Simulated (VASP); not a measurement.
# MgSc (Pmma) in VASP: a series of runs, part 2 of 2

VASP 6.6.1.

## (4) Single point, PBEsol

This run uses another cell than the first one, of 25.01 Å³/atom.

File INCAR:

```
SYSTEM = MgSc
PREC = Accurate
ENCUT = 520
EDIFF = 1E-6
ISMEAR = 1
SIGMA = 0.1
LREAL = .False.
LASPH = .True.
NELM = 80
ALGO = Normal
ISIF = 2
LWAVE = .False.
LCHARG = .False.
GGA = PS
NBANDS = 21
```

File KPOINTS:

```
regular mesh
0
Gamma
  5 7 5
  0 0 0
```

File POSCAR:

```
MgSc
1.0
    5.3172573252      0.0000000000      0.0000000000
    0.0000000000      3.4395014919      0.0000000000
    0.0000000000      0.0000000000      5.4709180308
Mg Sc
2 2
Direct
    0.7500000000      0.5000000000      0.8054120000
    0.2500000000      0.5000000000      0.1945880000
    0.7500000000      0.0000000000      0.3040470000
    0.2500000000      0.0000000000      0.6959530000
```

Potentials or basis: VASP PAW PBE potentials, release 64 (Mg, Sc_sv).

Command:

```sh
$ cat potpaw_PBE.64/Mg/POTCAR potpaw_PBE.64/Sc_sv/POTCAR > POTCAR
$ mpirun -np 1 vasp_std > vasp.out
```

OUTCAR:

```text
SYSTEM = MgSc
   PREC = Accurate
   ENCUT = 520
   EDIFF = 1E-6
   ISMEAR = 1
   LREAL = .False.
   LASPH = .True.
   NELM = 80
   ISIF = 2
   GGA = PS

 ion  position               nearest neighbor table
   1  0.750  0.500  0.805-   4 3.22   4 3.22   4 3.22   4 3.22   3 3.22   3 3.22   3 3.24   3 3.24
                             2 3.41   2 3.41
   2  0.250  0.500  0.195-   3 3.22   3 3.22   3 3.22   3 3.22   4 3.22   4 3.22   4 3.24   4 3.24
                             1 3.41   1 3.41
   3  0.750  0.000  0.304-   2 3.22   2 3.22   2 3.22   2 3.22   1 3.22   1 3.22   1 3.24   1 3.24
                             4 3.42   4 3.42
   4  0.250  0.000  0.696-   1 3.22   1 3.22   1 3.22   1 3.22   2 3.22   2 3.22   2 3.24   2 3.24
                             3 3.42   3 3.42

  LATTYP: Found a simple orthorhombic cell.
 ALAT       =     3.4395014919
 B/A-ratio  =     1.5459383686
 C/A-ratio  =     1.5906136525

  Lattice vectors:

 A1 = (   0.0000000000,  -3.4395014919,   0.0000000000)
 A2 = (   5.3172573252,   0.0000000000,   0.0000000000)
 A3 = (   0.0000000000,   0.0000000000,   5.4709180308)

Analysis of symmetry for initial positions (statically):
=====================================================================
 Subroutine PRICEL returns:
 Original cell was already a primitive cell.
[... 181 lines left out ...]
 fundamental gap:      0.0238940684
 Fermi energy:         2.7110954699

 k-point     1 :       0.0000    0.0000    0.0000
  band No.  band energies     occupation
      1     -47.0717      2.00000
      2     -47.0600      2.00000
      3     -25.8119      2.00000
      4     -25.7981      2.00000
      5     -25.7467      2.00000
      6     -25.7323      2.00000
[... 565 lines left out ...]
     20       4.6580     -0.00000
     21       5.6381      0.00000

 [... further k-points ...]

------------------------ aborting loop because EDIFF is reached ----------------------------------------

  FORCE on cell =-STRESS in cart. coord.  units (eV):
  Direction    XX          YY          ZZ          XY          YZ          ZX
  --------------------------------------------------------------------------------------
  -------------------------------------------------------------------------------------
  Total       -2.6414115     -2.5569009     -2.4911124      0.0000000      0.0000000      0.0000000
  in kB      -42.2963861    -40.9431339    -39.8896763      0.0000000      0.0000000      0.0000000
  external PRESSURE =     -41.0430654 kB  Pullay stress =       0.0000000 kB

 VOLUME and BASIS-vectors are now :
 -----------------------------------------------------------------------------
  energy-cutoff  :      520.00
  volume of cell :      100.06
      direct lattice vectors                 reciprocal lattice vectors
     5.317257325  0.000000000  0.000000000     0.188066881  0.000000000  0.000000000
     0.000000000  3.439501492  0.000000000     0.000000000  0.290739807  0.000000000
     0.000000000  0.000000000  5.470918031     0.000000000  0.000000000  0.182784680

 POSITION                                       TOTAL-FORCE (eV/Angst)
 -----------------------------------------------------------------------------------
      3.98794      1.71975      4.40634         0.000000      0.000000     -0.076842
      1.32931      1.71975      1.06457         0.000000      0.000000      0.076842
      3.98794      0.00000      1.66342         0.000000      0.000000      0.017232
      1.32931      0.00000      3.80750        -0.000000      0.000000     -0.017232
 -----------------------------------------------------------------------------------
    total drift:                               -0.000000     -0.000000     -0.000000

  FREE ENERGIE OF THE ION-ELECTRON SYSTEM (eV)
  ---------------------------------------------------
  free  energy   TOTEN  =       -16.6027544453 eV

  energy  without entropy=      -16.6004856049  energy(sigma->0) =      -16.60199817
```

stdout:

```text
POSCAR found type information on POSCAR MgSc
 POSCAR found :  2 types and       4 ions
 scaLAPACK will be used
 -----------------------------------------------------------------------------
|                                                                             |
|                                                                             |
|     You enforced a specific xc type in the INCAR file but a different       |
|     I HOPE YOU KNOW WHAT YOU ARE DOING!                                     |
|                                                                             |
 -----------------------------------------------------------------------------

 LDA part: xc-table for (Slater+PW92), standard interpolation
 POSCAR, INCAR and KPOINTS ok, starting setup
 FFT: planning ... GRIDC
 FFT: planning ... GRID_SOFT
 FFT: planning ... GRID
 WAVECAR not read
 entering main loop
```

Wall time 62 s (1 thread of Intel Xeon Platinum 8488C (Sapphire Rapids), shared host); peak memory 0.24 GiB.

What came out:

```
Free energy            : -16.6028 eV
Pressure               : -4.1 GPa
Largest force          : 0.077 eV/Å
Band gap on the k mesh : zero (bands 13 and 14 overlap by 0.62 eV)
```

Forces on the atoms (eV/Å):
```
Mg   0.000  0.000 -0.077
Mg   0.000  0.000  0.077
Sc   0.000  0.000  0.017
Sc   0.000  0.000 -0.017
```

Stress tensor (GPa, compression positive):
```
-4.23  0.00  0.00
 0.00 -4.09  0.00
 0.00  0.00 -3.99
```

Caveat: the cell stands under tension; the PAW data sets were made with another functional, which shifts forces and pressure a little.

## (5) Summary

```csv
cell,gap on the mesh (eV),pressure (GPa),largest force (eV/Å)
"a = 5.216, b = 3.374, c = 5.367 Å, 4 atoms",none,-1.8,0.07
"a = 5.267, b = 3.407, c = 5.419 Å, 4 atoms",none,-3.0,0.07
"a = 5.317, b = 3.440, c = 5.471 Å, 4 atoms",none,-4.1,0.08
```

Alike in all rows: task single point; level PBEsol; potentials or basis VASP PAW PBE potentials, release 64 (Mg, Sc_sv); no spin polarisation; k mesh 5 × 7 × 5; cutoff (eV) 520; smearing methfessel-paxton 0.1 eV.

Caveats: the PAW data sets were made with another functional, which shifts forces and pressure a little; the cell stands under tension (at least some runs).

Total energies depend on the potentials used, so only differences within one code and one set of settings carry meaning.

The gap in the log of VASP goes by the Fermi energy; the results here count the filled bands.